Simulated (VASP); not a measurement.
# LaAs (Fm-3m) in VASP: electric field gradients with PBEsol

Aim: the electric field gradients of LaAs with PBEsol.

Program: VASP 6.6.1. These are calculated values, not measurements. Logs are shortened: lines on timing, memory, paths and dates and some standing lists are left out, and cuts for length are marked.

## Step 1: The cell of the first run

It takes space group Fm-3m (No. 225, cubic). Conventional cell: a = 4.532 Å, b = 4.532 Å, c = 4.532 Å, α = 90.00°, β = 90.00°, γ = 90.00°. Within 3.0 Å of La (site symmetry m-3m) lie 6 As at 2.27 Å. Within 3.0 Å of As (site symmetry m-3m) lie 6 La at 2.27 Å.

## Step 2: Electric field gradients, PBEsol (11.64 Å³/atom)

The input, INCAR:

```
  PREC = Accurate
  ENCUT = 520
  EDIFF = 1E-8
  ISMEAR = -1
  SIGMA = 0.05
  LREAL = False
  LASPH = True
  NELM = 60
  ALGO = Normal
  ISIF = 2
  LWAVE = False
  LCHARG = False
  GGA = PS
  LEFG = True
  NBANDS = 15
```

The input, KPOINTS:

```
regular mesh
0
Gamma
  10 10 10
```

The input, POSCAR:

```
LaAs
1.0
    0.0000000000      2.2660477748      2.2660477748
    2.2660477748      0.0000000000      2.2660477748
    2.2660477748      2.2660477748      0.0000000000
La As
1 1
Direct
    0.5000000000      0.5000000000      0.5000000000
    0.0000000000      0.0000000000      0.0000000000
```

Potentials or basis: VASP PAW PBE potentials, release 64 (La, As).

On the command line:

```sh
$ cat potpaw_PBE.64/La/POTCAR potpaw_PBE.64/As/POTCAR > POTCAR
$ mpirun -np 1 vasp_std > vasp.out
```

OUTCAR:

```text
PREC = Accurate
   ENCUT = 520
   EDIFF = 1E-8
   ISMEAR = -1
   LREAL = False
   LASPH = True
   NELM = 60
   ISIF = 2
   GGA = PS

 ion  position               nearest neighbor table
   1  0.500  0.500  0.500-   2 2.27   2 2.27   2 2.27   2 2.27   2 2.27   2 2.27
   2  0.000  0.000  0.000-   1 2.27   1 2.27   1 2.27   1 2.27   1 2.27   1 2.27

  LATTYP: Found a face centered cubic cell.
 ALAT       =     4.5320955496

  Lattice vectors:

 A1 = (   0.0000000000,   2.2660477748,   2.2660477748)
 A2 = (   2.2660477748,   0.0000000000,   2.2660477748)
 A3 = (   2.2660477748,   2.2660477748,   0.0000000000)

Analysis of symmetry for initial positions (statically):
=====================================================================
 Subroutine PRICEL returns:
 Original cell was already a primitive cell.

 Routine SETGRP: Setting up the symmetry group for a
 face centered cubic supercell.

 Subroutine GETGRP returns: Found 48 space group operations
 (whereof 48 operations were pure point group operations)
 out of a pool of 48 trial point group operations.

The static configuration has the point symmetry O_h .

Analysis of symmetry for dynamics (positions and initial velocities):
=====================================================================
 Subroutine PRICEL returns:
 Original cell was already a primitive cell.

 Routine SETGRP: Setting up the symmetry group for a
 face centered cubic supercell.

 Subroutine GETGRP returns: Found 48 space group operations
 (whereof 48 operations were pure point group operations)
 out of a pool of 48 trial point group operations.

The dynamic configuration has the point symmetry O_h .

 Subroutine INISYM returns: Found 48 space group operations
 (whereof 48 operations are pure point group operations),
 and found     1 'primitive' translations

----------------------------------------------------------------------------------------

                                     Primitive cell

  volume of cell :      23.2722

  direct lattice vectors                    reciprocal lattice vectors
     0.000000000  2.266047775  2.266047775    -0.220648481  0.220648481  0.220648481
     2.266047775  0.000000000  2.266047775     0.220648481 -0.220648481  0.220648481
     2.266047775  2.266047775  0.000000000     0.220648481  0.220648481 -0.220648481

  length of vectors
     3.204675496  3.204675496  3.204675496     0.382174380  0.382174380  0.382174380

  position of ions in fractional coordinates (direct lattice)
     0.500000000  0.500000000  0.500000000
     0.000000000  0.000000000  0.000000000

  ion indices of the primitive-cell ions
   primitive index   ion index
                 1           1
                 2           2

----------------------------------------------------------------------------------------

 KPOINTS: regular mesh

Automatic generation of k-mesh.
 Grid dimensions read from file:
 generate k-points for:   10   10   10

 Generating k-lattice:

  Cartesian coordinates                     Fractional coordinates (reciprocal lattice)
    -0.022064848  0.022064848  0.022064848     0.100000000  0.000000000  0.000000000
     0.022064848 -0.022064848  0.022064848     0.000000000  0.100000000  0.000000000
     0.022064848  0.022064848 -0.022064848     0.000000000  0.000000000  0.100000000

  Length of vectors
     0.038217438  0.038217438  0.038217438

  Shift w.r.t. Gamma in fractional coordinates (k-lattice)
     0.000000000  0.000000000  0.000000000

 Subroutine IBZKPT returns following result:
 ===========================================

 Found     47 irreducible k-points:

 Following reciprocal coordinates:
            Coordinates               Weight
  0.000000  0.000000  0.000000      1.000000
  0.100000  0.000000  0.000000      8.000000
  0.200000  0.000000  0.000000      8.000000
  0.300000  0.000000  0.000000      8.000000
  0.400000  0.000000  0.000000      8.000000
  0.500000  0.000000  0.000000      4.000000
[... 16 lines left out ...]
  0.300000  0.300000  0.000000      6.000000
  0.400000  0.300000  0.000000     24.000000
 [... further k-points ...]
   k-points           NKPTS =     47   k-points in BZ     NKDIM =     47   number of bands    NBANDS=     15
   number of dos      NEDOS =    301   number of ions     NIONS =      2
   total plane-waves  NPLWV =  13824
   dimension x,y,z NGX =    24 NGY =   24 NGZ =   24
   dimension x,y,z NGXF=    48 NGYF=   48 NGZF=   48
   ions per type =               1   1
   NGX,Y,Z   is equivalent  to a cutoff of  12.45, 12.45, 12.45 a.u.
   NGXF,Y,Z  is equivalent  to a cutoff of  24.90, 24.90, 24.90 a.u.
 SYSTEM =  unknown system
   PREC   = accura    normal or accurate (medium, high low for compatibility)
   ISTART =      0    job   : 0-new  1-cont  2-samecut
   ICHARG =      2    charge: 1-file 2-atom 10-const
   ISPIN  =      1    spin polarized calculation?
   LNONCOLLINEAR =      F non collinear calculations
   LSORBIT =      F    spin-orbit coupling
   LASPH  =      T    aspherical Exc in radial PAW
   ENCUT  =  520.0 eV  38.22 Ry    6.18 a.u.   5.96  5.96  5.96*2*pi/ulx,y,z
   NELM   =     60;   NELMIN=  2; NELMDL= -5     # of ELM steps
   EDIFF  = 0.1E-07   stopping-criterion for ELM
   LREAL  =      F    real-space projection
   EDIFFG = 0.1E-06   stopping-criterion for IOM
   NSW    =      0    number of steps for IOM
   IBRION =     -1    ionic relax: 0-MD 1-quasi-New 2-CG
   NFREE  =      0    steps in history (QN), initial steepest desc. (CG)
   ISIF   =      2    stress and relaxation
   ISYM   =      2    0-nonsym 1-usesym 2-fastsym
   POTIM  = 0.5000    time-step for ionic-motion
   TEBEG  =    0.0;   TEEND  =   0.0 temperature during run
   PSTRESS=    0.0 pullay stress
   NELECT =      16.0000    total number of electrons
   NUPDOWN=      -1.0000    fix difference up-down
   EMIN   =  10.00;   EMAX   =-10.00  energy-range for DOS
   EFERMI =   0.00;   METHOD = LEGACY
   ISMEAR =    -1;   SIGMA  =   0.05  broadening in eV -4-tet -1-fermi 0-gaus
   EFERMI_NEDOS =   21; number of points for ismear=-14 and -15
   IALGO  =     38    algorithm
   IMIX   =      4    mixing-type and parameters
     AMIX     =   0.40;   BMIX     =  1.00
     AMIX_MAG =   1.60;   BMIX_MAG =  1.00
  volume/ion in A,a.u.               =      11.64        78.52
  Fermi-wavevector in a.u.,A,eV,Ry     =   1.444893  2.730452 28.405108  2.087717
  Thomas-Fermi vector in A             =   2.563137
   LORBIT       =      0    0 simple, 1 ext, 2 COOP (PROOUT), +10 PAW based schemes
   GGA     = PS    functional components
   LHFCALC =     F    Hartree Fock is set to
   AEXX    =    0.0000 exact exchange contribution
   IVDW    =     0    specifies the selected vdW correction
   LEPSILON=     F    determine dielectric tensor
   LRPA    =     F    only Hartree local field effects (RPA)
 non-spin polarized calculation
  energy-cutoff  :      520.00
  volume of cell :       23.27
 maximum number of plane-waves:       636
   NGX = 11   NGY = 11   NGZ = 11

 number of electron      15.9999998 magnetization

 Free energy of the ion-electron system (eV)
  ---------------------------------------------------
  ext. energy  EPLUGINS =         0.00000000
  ---------------------------------------------------
  free energy    TOTEN  =         3.49202535 eV

  energy without entropy =        3.50527804  energy(sigma->0) =        3.49865169

 E-fermi :  19.3787     XC(G=0): -14.2458

 val. band max:       19.3747445081   @ k =  -0.2000   0.1000   0.0000
 cond. band min:      19.5211184200   @ k =   0.3000   0.3000   0.0000
 fundamental gap:      0.1463739119
 Fermi energy:        19.3787213340

 k-point     1 :       0.0000    0.0000    0.0000
  band No.  band energies     occupation
      1     -14.3644      2.00000
      2       4.5522      2.00000
      3       4.5522      2.00000
      4       4.5522      2.00000
      5       9.3793      2.00000
      6      18.4519      2.00000
      7      18.4519      2.00000
      8      18.4519      2.00000
      9      18.4870      2.00000
     10      18.4870      2.00000
     11      18.4870      2.00000
     12      20.5545      0.00000
     13      21.8336      0.00000
     14      21.8336      0.00000
     15      25.1607      0.00000

 k-point     2 :       0.1000    0.0000    0.0000
  band No.  band energies     occupation
      1     -14.2305      2.00000
      2       3.3695      2.00000
      3       4.5351      2.00000
      4       4.5351      2.00000
      5      10.4009      2.00000
      6      17.3737      2.00000
      7      17.4604      2.00000
      8      17.4604      2.00000
      9      18.7327      2.00000
     10      18.8787      1.99991
     11      18.8787      1.99991
     12      21.5791      0.00000
     13      22.6089      0.00000
     14      22.6089      0.00000
     15      25.1708      0.00000

 k-point     3 :       0.2000    0.0000    0.0000
  band No.  band energies     occupation
      1     -13.8529      2.00000
      2       1.2389      2.00000
      3       4.4970      2.00000
      4       4.4970      2.00000
      5      11.8992      2.00000
      6      15.9492      2.00000
      7      15.9492      2.00000
      8      16.2928      2.00000
      9      18.9343      1.99972
     10      19.7326      0.00169
     11      19.7326      0.00169
     12      23.2167      0.00000
     13      23.6296      0.00000
     14      23.6296      0.00000
     15      25.1971      0.00000
[... 343 lines left out ...]
 k-point    23 :       0.3000    0.3000    0.0000
  band No.  band energies     occupation
      1     -12.9494      2.00000
      2       0.3588      2.00000
      3       2.7961      2.00000
      4       2.7961      2.00000
      5       8.1225      2.00000
      6      14.8891      2.00000
      7      18.9924      1.99912
      8      19.5211      0.10958
      9      19.5211      0.10958
     10      22.5875      0.00000
     11      22.9025      0.00000
     12      22.9025      0.00000
     13      23.7746      0.00000
     14      24.1971      0.00000
     15      25.3386      0.00000

 k-point    24 :       0.4000    0.3000    0.0000
  band No.  band energies     occupation
      1     -12.5354      2.00000
      2      -0.4442      2.00000
      3       2.2498      2.00000
      4       2.5982      2.00000
      5       7.5076      2.00000
      6      14.8953      2.00000
      7      19.1629      1.97363
      8      19.2689      1.79995
      9      20.9214      0.00000
     10      22.9843      0.00000
     11      23.2567      0.00000
     12      23.4582      0.00000
     13      23.9751      0.00000
     14      24.5680      0.00000
     15      25.2420      0.00000

 [... further k-points ...]
[... 5 lines left out ...]
  --------------------------------------------------------------------------------------
  -------------------------------------------------------------------------------------
  Total       46.7405320     46.7405320     46.7405320      0.0000000      0.0000000     -0.0000000
  in kB     3217.8593125   3217.8593125   3217.8593125      0.0000000      0.0000000     -0.0000000
  external PRESSURE =    3217.8593125 kB  Pullay stress =       0.0000000 kB

 VOLUME and BASIS-vectors are now :
 -----------------------------------------------------------------------------
  energy-cutoff  :      520.00
  volume of cell :       23.27
      direct lattice vectors                 reciprocal lattice vectors
     0.000000000  2.266047775  2.266047775    -0.220648481  0.220648481  0.220648481
     2.266047775  0.000000000  2.266047775     0.220648481 -0.220648481  0.220648481
     2.266047775  2.266047775  0.000000000     0.220648481  0.220648481 -0.220648481

 POSITION                                       TOTAL-FORCE (eV/Angst)
 -----------------------------------------------------------------------------------
      2.26605      2.26605      2.26605        -0.000000     -0.000000     -0.000000
      0.00000      0.00000      0.00000         0.000000      0.000000      0.000000
 -----------------------------------------------------------------------------------
    total drift:                               -0.000000     -0.000000      0.000000

  FREE ENERGIE OF THE ION-ELECTRON SYSTEM (eV)
  ---------------------------------------------------
  free  energy   TOTEN  =         3.4920253503 eV

  energy  without entropy=        3.5052780383  energy(sigma->0) =        3.49865169

 Electric field gradients (V/A^2)
---------------------------------------------------------------------
 ion       V_xx      V_yy      V_zz      V_xy      V_xz      V_yz
---------------------------------------------------------------------
   1      -0.000    -0.000    -0.000     0.000     0.000     0.000
   2      -0.000     0.000     0.000     0.000     0.000     0.000
---------------------------------------------------------------------

 Electric field gradients after diagonalization (V/A^2)
 (convention: |V_zz| > |V_xx| > |V_yy|)
----------------------------------------------------------------------
 ion       V_xx      V_yy      V_zz     asymmetry (V_yy - V_xx)/ V_zz
----------------------------------------------------------------------
   1      -0.000    -0.000     0.000       0.000
   2      -0.000    -0.000     0.000       0.000
----------------------------------------------------------------------

           NMR quadrupolar parameters

 Cq : quadrupolar parameter    Cq=e*Q*V_zz/h
 eta: asymmetry parameters     (V_yy - V_xx)/ V_zz
 Q  : nuclear electric quadrupole moment in mb (millibarn)
----------------------------------------------------------------------
 ion       Cq(MHz)       eta       Q (mb)
----------------------------------------------------------------------
   1       0.000       0.000       1.000
   2       0.000       0.000       1.000
----------------------------------------------------------------------
```

Run time: 18 s. Hardware: 1 thread of Intel Xeon Platinum 8259CL at 2.50GHz (Skylake/Cascade Lake), shared host; peak memory 0.16 GiB.

Results:

* Free energy: 3.4920 eV
* Pressure: 321.8 GPa
* Band gap on the k mesh: zero (bands 8 and 9 overlap by 3.06 eV)
* Largest electric field gradient by atom: zero within the noise of the run

Caveat: the cell stands under pressure; the PAW data sets were made with another functional, which shifts forces and pressure a little; spin-orbit coupling is left out, which moves the levels of the heavy elements.
